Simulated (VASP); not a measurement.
# ZnCu2SnSe4: formation energy of Te on the Se site

Aim: the formation energy and local structure of Te on the Se site in ZnCu2SnSe4. The start is a computed cell from the Materials Project.

Main program and level: VASP 6.6.1; PBEsol, no spin polarisation; plane waves and PAW (Sn, Se, Zn, Cu), in the first sound run; inputs show where later runs differ.

This is a report of a sequence of runs, with most program output left out.

**1. The host crystal**

The structure is tetragonal, space group I-4 (No. 82). Conventional cell: a = 5.771 Å, b = 5.771 Å, c = 11.480 Å, α = 90.00°, β = 90.00°, γ = 90.00°. Sn has 4 Se at 2.62 Å nearest. Nearest to Se lie 2 Cu at 2.44 Å and 1 Zn at 2.49 Å and 1 Sn at 2.62 Å. Nearest to Zn lie 4 Se at 2.49 Å. Nearest to Cu lie 4 Se at 2.44 Å. Nearest to Cu lie 4 Se at 2.44 Å. Farther neighbours and most contacts between anions are not listed.

**2. The host at zero pressure**

First cell and atoms are relaxed at a raised cutoff, so that later runs start from this functional's own cell.

The input, INCAR:

```
SYSTEM = ZnCu2SnSe4
PREC = Accurate
ENCUT = 390
EDIFF = 1E-06
NELM = 120
ISMEAR = 0
SIGMA = 0.05
LREAL = .FALSE.
ALGO = Normal
GGA = PS
NBANDS = 39
LASPH = .TRUE.
LORBIT = 11
LWAVE = .FALSE.
LCHARG = .FALSE.
KPAR = 4
IBRION = 2
NSW = 40
ISIF = 3
EDIFFG = -0.02
POTIM = 0.4
```

The input, POSCAR:

```
ZnCu2SnSe4
1.0
   -2.8856370000      2.8856370000      5.7398310000
    2.8856370000     -2.8856370000      5.7398310000
    2.8856370000      2.8856370000     -5.7398310000
Sn Se Zn Cu
1 4 1 2
Direct
    0.5000000000      0.5000000000      0.0000000000
    0.3634660000      0.8897130000      0.9932200000
    0.8964930000      0.3702460000      0.0067800000
    0.1102870000      0.1035070000      0.4737530000
    0.6297540000      0.6365340000      0.5262470000
    0.7500000000      0.2500000000      0.5000000000
    0.0000000000      0.0000000000      0.0000000000
    0.2500000000      0.7500000000      0.5000000000
```

The input, KPOINTS:

```
Automatic mesh
0
Gamma
5 5 5
0 0 0
```

The projector-augmented-wave data sets are Sn, Se, Zn and Cu (PBE family, release 64).

Launch:

```sh
mpirun -np 4 vasp_std
```

It took 1.7 min on 4 MPI ranks of Intel Xeon 6975P-C (Granite Rapids), shared host; peak memory 1.7 GiB.

This run has no spin polarisation, so a moment on Cu, if there is one, isn't seen. The gap is read on the k-mesh alone, so it is an upper bound where the band edges lie off the mesh. The gap is under twice the smearing width, so the edge states are partly filled and the run can't tell a small gap from a semimetal. The PAW data sets were made with PBE, which is usual practice but a small mismatch for other functionals. The data set Sn keeps the semicore shell frozen, which is cheaper and a little less accurate. The run keeps the 4 symmetry operations of its start, so it cannot find a distortion of lower symmetry.

Relaxation path:

```csv
step,energy less that of the first step (eV),largest force (eV/Å),pressure (GPa),volume (Å³)
1,0.0000,0.1340,-3.05,191.18
2,-0.0983,0.1867,0.15,181.30
3,-0.0983,0.1849,0.08,181.53
4,-0.1027,0.1181,0.01,181.44
5,-0.1058,0.0139,0.01,181.29
```

```csv
"conventional cell, symmetrised",before,after,change
a (Å),5.771,5.666,-1.8 %
b (Å),5.771,5.666,-1.8 %
c (Å),11.480,11.293,-1.6 %
volume (Å³/atom),23.90,22.66,-5.2 %
```

The atoms that moved most (Å, as changes of fractional coordinates times the final cell):

```csv
atom,dx,dy,dz,length
Se3,-0.005,0.023,0.010,0.025
Se2,0.005,-0.023,0.010,0.025
Se4,-0.023,-0.005,-0.010,0.025
Se5,0.023,0.005,-0.010,0.025
```

The relaxed structure:

```xyz
8
Lattice="-2.8331 2.8331 5.6467 2.8331 -2.8331 5.6467 2.8331 2.8331 -5.6467" Properties=species:S:1:pos:R:3 pbc="T T T"
Sn    0.0000    0.0000    5.6467
Se    4.3102    1.3004    1.4774
Se   -1.4771    1.5327    7.1241
Se    1.3004    1.3559   -1.4774
Se    1.5327    1.4771    4.1692
Zn    0.0000    2.8331    2.8233
Cu    0.0000    0.0000    0.0000
Cu    2.8331    0.0000    2.8233
```

Numbers from this step:

```
electronic cycles                               : 49
electrons                                       : 62
free energy (TOTEN)                             : -32.81 eV
energy at zero smearing                         : -32.81 eV
Fermi energy                                    : 3.611 eV
labelled metallic, from the levels on this mesh : no
gap on the k-mesh                               : 0.02890 eV
least direct gap on the k-mesh                  : 0.02890 eV
```

The run ended after 5 ionic steps, 0.106 eV below its first step, once forces and stress met EDIFFG = -0.02.

**3. Relax the host again, on a new basis**

The volume changed by more than 5 %, so the plane waves of the start no longer fit; a second relaxation removes that error.

INCAR, as its differences from that of step 2:

```diff
@@ -17,3 +17,3 @@
 IBRION = 2
-NSW = 40
+NSW = 30
 ISIF = 3
```

The input, POSCAR:

```
ZnCu2SnSe4
1.0
   -2.8330555260      2.8330555280      5.6466597028
    2.8330555260     -2.8330555280      5.6466597028
    2.8330555280      2.8330555260     -5.6466597028
Sn Se Zn Cu
1 4 1 2
Direct
    0.5000000000      0.5000000000      0.0000000000
    0.3603281941      0.8915168019      0.9901974402
    0.9013193617      0.3701307539      0.0098025598
    0.1084831981      0.0986806383      0.4688113922
    0.6298692461      0.6396718059      0.5311886078
    0.7500000000      0.2500000000      0.5000000000
    0.0000000000      0.0000000000      0.0000000000
    0.2500000000      0.7500000000      0.5000000000
```

KPOINTS is that of step 2.

Launch:

```sh
mpirun -np 4 vasp_std
```

The job ended after 29 s (4 MPI ranks; peak memory 1.6 GiB; 1.7 min of CPU time).

Little changed from the start: no atom moved by 0.005 Å and no cell edge by 0.1 %.

This step gave:

```yaml
electronic_cycles: 16
free_energy_toten: -32.80 eV
energy_at_zero_smearing: -32.80 eV
fermi_energy: 3.612 eV
```

The start already met the threshold, so nothing moved.

**4. The perfect supercell**

System of this step: ZnCu2SnSe4. It takes space group I-4 (No. 82, tetragonal). The conventional cell has a = 5.666 Å, b = 5.666 Å, c = 11.293 Å, α = 90.00°, β = 90.00°, γ = 90.00°. Nearest to Sn lie 4 Se at 2.59 Å. Se has 2 Cu at 2.38 to 2.39 Å and 1 Zn at 2.45 Å and 1 Sn at 2.59 Å nearest. Nearest to Zn lie 4 Se at 2.45 Å. Nearest to Cu lie 4 Se at 2.39 Å. Cu has 4 Se at 2.38 Å nearest. Farther neighbours and most contacts between anions are not listed.

The same cell, mesh and cutoff without the defect give the energy to subtract and, in a gapped host, the band edges to count from, so that most errors cancel.

The input, INCAR:

```
SYSTEM = ZnCu2SnSe4
PREC = Normal
ENCUT = 300
EDIFF = 1E-05
NELM = 120
ISMEAR = 1
SIGMA = 0.2
LREAL = Auto
ALGO = Fast
GGA = PS
NBANDS = 148
LASPH = .TRUE.
LORBIT = 11
LWAVE = .FALSE.
LCHARG = .FALSE.
KPAR = 4
```

The input, POSCAR:

```
ZnCu2SnSe4
1.0
    0.0000000000      0.0000000000     11.2933194056
    5.6661110520     -5.6661110560      0.0000000000
    5.6661110560      5.6661110520    -11.2933194056
Sn Se Zn Cu
4 16 4 8
Direct
    0.5000000000      0.0000000000      0.0000000000
    0.5000000000      0.0000000000      0.5000000000
    0.0000000000      0.5000000000      0.0000000000
    0.0000000000      0.5000000000      0.5000000000
    0.6259224980      0.2655943039      0.4950987201
    0.6259224980      0.2655943039      0.9950987201
    0.1259224980      0.7655943039      0.4950987201
    0.1259224980      0.7655943039      0.9950987201
    0.6357250578      0.7344056961      0.0049012799
    0.6357250578      0.7344056961      0.5049012799
    0.1357250578      0.2344056961      0.0049012799
    0.1357250578      0.2344056961      0.5049012799
    0.1035819182      0.9950987201      0.2344056961
    0.1035819182      0.9950987201      0.7344056961
    0.6035819182      0.4950987201      0.2344056961
    0.6035819182      0.4950987201      0.7344056961
    0.6347705260      0.0049012799      0.2655943039
    0.6347705260      0.0049012799      0.7655943039
    0.1347705260      0.5049012799      0.2655943039
    0.1347705260      0.5049012799      0.7655943039
    0.5000000000      0.7500000000      0.2500000000
    0.5000000000      0.7500000000      0.7500000000
    0.0000000000      0.2500000000      0.2500000000
    0.0000000000      0.2500000000      0.7500000000
    0.0000000000      0.0000000000      0.0000000000
    0.0000000000      0.0000000000      0.5000000000
    0.5000000000      0.5000000000      0.0000000000
    0.5000000000      0.5000000000      0.5000000000
    0.5000000000      0.2500000000      0.2500000000
    0.5000000000      0.2500000000      0.7500000000
    0.0000000000      0.7500000000      0.2500000000
    0.0000000000      0.7500000000      0.7500000000
```

The input, KPOINTS:

```
Automatic mesh
0
Gamma
4 4 4
0 0 0
```

Launch:

```sh
mpirun -np 4 vasp_std
```

It took 2.6 min on 4 MPI ranks; peak memory 2.7 GiB; 9.3 min of CPU time.

This step gave:

* electronic cycles: 19
* electrons: 248
* free energy (TOTEN): -131.1784 eV
* energy at zero smearing: -131.1845 eV
* Fermi energy: 3.611 eV

A spacing of under 0.3 eV between levels on this mesh is not given as a gap, since the run was smeared as a metal.

The host is treated as a metal, as its relaxation found a gap under 0.3 eV or none, and only the neutral defect is run.

**5. Reference Te**

This step: PBEsol; plane waves and PAW (Te) (VASP 6.6.1).

System of this step: Te. The structure is trigonal, space group P3_121 (No. 152). The conventional cell has a = 4.601 Å, b = 4.601 Å, c = 5.900 Å, α = 90.00°, β = 90.00°, γ = 120.00°. Nearest to Te lie 2 Te at 2.84 Å.

The reference for Te is its crystal, relaxed at the cutoff of the large cell.

The input, INCAR:

```
SYSTEM = Te
PREC = Normal
ENCUT = 300
EDIFF = 1E-05
NELM = 120
ISMEAR = 0
SIGMA = 0.1
LREAL = Auto
ALGO = Fast
GGA = PS
NBANDS = 15
LORBIT = 11
LWAVE = .FALSE.
LCHARG = .FALSE.
KPAR = 4
LASPH = .TRUE.
IBRION = 2
NSW = 25
ISIF = 3
EDIFFG = -0.02
POTIM = 0.4
```

The input, POSCAR:

```
Te
1.0
    4.6013525159      0.0000000000      0.0000000000
   -2.3006762580      3.9848881706      0.0000000000
    0.0000000000      0.0000000000      5.9000620010
Te
3
Direct
    0.2566971700      0.0000000000      0.3333333300
    0.0000000000      0.2566971700      0.6666666700
    0.7433028300      0.7433028300      0.0000000000
```

The input, KPOINTS:

```
Automatic mesh
0
Gamma
7 7 5
0 0 0
```

Potentials, in the order of the species: Te (PBE family, release 64).

Launch:

```sh
mpirun -np 4 vasp_std
```

It took 21 s on 4 MPI ranks; peak memory 0.64 GiB; 72 s of CPU time.

After so large a change of volume the plane waves of the start cell no longer fit, so the final stress carries a basis-set error. The run keeps the 6 symmetry operations of its start, so it cannot find a distortion of lower symmetry.

The steps of the relaxation:

```csv
step,energy less that of the first step (eV),largest force (eV/Å),pressure (GPa),volume (Å³)
1,0.0000,0.1829,-1.55,108.18
2,-0.0286,0.3854,0.01,103.86
3,-0.0297,0.4318,0.44,102.87
4,-0.0567,0.3561,0.41,101.28
5,-0.0958,0.2151,0.62,97.89
6,-0.0835,0.0287,2.24,91.19
7,-0.1058,0.1481,1.03,95.30
8,-0.1030,0.0505,-1.32,98.98
9,-0.1127,0.0521,-0.10,96.96
10,-0.1127,0.0541,-0.12,96.93
11,-0.1110,0.1009,0.46,96.12
12,-0.1127,0.0569,-0.04,96.88
13,-0.1132,0.0470,-0.03,96.74
14,-0.1141,0.0122,0.01,96.32
```

```csv
"conventional cell, symmetrised",before,after,change
a (Å),4.601,4.325,-6.0 %
b (Å),4.601,4.325,-6.0 %
c (Å),5.900,5.947,+0.8 %
volume (Å³/atom),36.06,32.11,-11.0 %
```

The atoms that moved most (Å, as changes of fractional coordinates times the final cell):

```csv
atom,dx,dy,dz,length
Te2,-0.059,0.102,0.000,0.118
Te3,-0.059,-0.102,0.000,0.118
Te1,0.118,0.000,0.000,0.118
```

The relaxed structure:

```
Te
1.0
     4.32453    0.00000    0.00000
    -2.16226    3.74515    0.00000
     0.00000    0.00000    5.94730
Te
3
Direct
  0.28392 0.00000 0.33333
  0.00000 0.28392 0.66667
  0.71608 0.71608 0.00000
```

Numbers from this step:

| Item | Value |
| --- | --- |
| electronic cycles | 100 |
| electrons | 18 |
| free energy (TOTEN) | -10.58 eV |
| Fermi energy | 6.603 eV |
| gap on the k-mesh | 0.4481 eV |
| least direct gap on the k-mesh | 0.6182 eV |

The run ended after 14 ionic steps, 0.114 eV below its first step, once forces and stress met EDIFFG = -0.02.

Energy at zero smearing: -10.57891 eV.

**6. Reference Se**

This step: PBEsol; plane waves and PAW (Se) (VASP 6.6.1).

System of this step: Se. Symmetry: P3_121, No. 152, trigonal system. Conventional cell: a = 4.505 Å, b = 4.505 Å, c = 4.979 Å, α = 90.00°, β = 90.00°, γ = 120.00°. Se has 2 Se at 2.38 Å nearest.

The reference for Se is its crystal, relaxed at the cutoff of the large cell.

INCAR, as its differences from that of step 5:

```diff
@@ -1,2 +1,2 @@
-SYSTEM = Te
+SYSTEM = Se
 PREC = Normal
```

The input, POSCAR:

```
Se
1.0
    4.5048207049      0.0000000000      0.0000000000
   -2.2524103524      3.9012891699      0.0000000000
    0.0000000000      0.0000000000      4.9787963167
Se
3
Direct
    0.2178929800      0.0000000000      0.3333333300
    0.0000000000      0.2178929800      0.6666666700
    0.7821070200      0.7821070200      0.0000000000
```

The input, KPOINTS:

```
Automatic mesh
0
Gamma
7 7 6
0 0 0
```

PAW data sets: Se (PBE family, release 64).

Launch:

```sh
mpirun -np 4 vasp_std
```

Run time: 24 s. Hardware: 4 MPI ranks; peak memory 0.59 GiB.

Step by step:

```csv
step,energy less that of the first step (eV),largest force (eV/Å),pressure (GPa),volume (Å³)
1,0.0000,0.1953,-0.69,87.50
2,-0.0110,0.2177,-0.53,86.24
3,-0.0401,0.3025,0.15,82.52
4,-0.0651,0.4970,2.38,75.35
5,-0.0684,0.4762,2.32,75.14
6,-0.0772,0.4146,2.17,74.50
7,-0.0906,0.3040,2.07,73.23
8,-0.1018,0.1336,2.07,70.70
9,-0.1089,0.0801,1.43,71.37
10,-0.1167,0.0572,0.01,73.06
11,-0.1167,0.0702,-0.18,73.24
12,-0.1167,0.0667,-0.16,73.19
13,-0.1167,0.0626,-0.11,73.14
14,-0.1175,0.0533,-0.10,73.12
15,-0.1197,0.0264,-0.06,73.07
16,-0.1222,0.0247,0.01,72.96
17,-0.1225,0.0507,0.04,72.90
18,-0.1228,0.0251,-0.12,72.94
19,-0.1228,0.0101,-0.23,72.97
20,-0.1230,0.0111,-0.20,72.83
21,-0.1235,0.0124,-0.08,72.44
```

```csv
"conventional cell, symmetrised",before,after,change
a (Å),4.505,4.035,-10.4 %
b (Å),4.505,4.035,-10.4 %
c (Å),4.979,5.137,+3.2 %
volume (Å³/atom),29.17,24.15,-17.2 %
```

The atoms that moved most (Å, as changes of fractional coordinates times the final cell):

```csv
atom,dx,dy,dz,length
Se1,0.125,0.000,0.000,0.125
Se3,-0.062,-0.108,0.000,0.125
Se2,-0.062,0.108,0.000,0.125
```

Final coordinates:

```cif
data_structure
_symmetry_space_group_name_H-M 'P 1'
_symmetry_Int_Tables_number 1
_cell_length_a 4.0351
_cell_length_b 4.0351
_cell_length_c 5.1374
_cell_angle_alpha 90.000
_cell_angle_beta 90.000
_cell_angle_gamma 120.000
_cell_volume 72.44
loop_
_atom_site_label
_atom_site_type_symbol
_atom_site_fract_x
_atom_site_fract_y
_atom_site_fract_z
_atom_site_occupancy
Se1 Se 0.24886 0.00000 0.33333 1
Se2 Se 0.00000 0.24886 0.66667 1
Se3 Se 0.75114 0.75114 0.00000 1
```

This step gave:

* electronic cycles: 107
* free energy (TOTEN): -11.56 eV
* Fermi energy: 4.138 eV
* gap on the k-mesh: 0.8927 eV
* least direct gap on the k-mesh: 1.103 eV

The run ended after 21 ionic steps, 0.123 eV below its first step, once forces and stress met EDIFFG = -0.02.

Energy at zero smearing: -11.55997 eV.

[end of part 1 of 2]

[Lines on the potential files, build, host, timing and source positions are cut from VASP's logs without a mark.]

[Logs are printed without paths, hosts, clocks, repeated set-up lines and the standing remarks that a program may print on its own settings, such as how far it seeks lower states.]

[Hosts, paths, dates, database ids (printed as entryN), source tags and the programs' standing remarks are cut or masked in the printed files.]

[In band tables of VASP the shares of atoms and orbitals are scaled to a sum of 1 inside the atoms' spheres.]

[Runs that stopped without an error message from VASP are left out.]
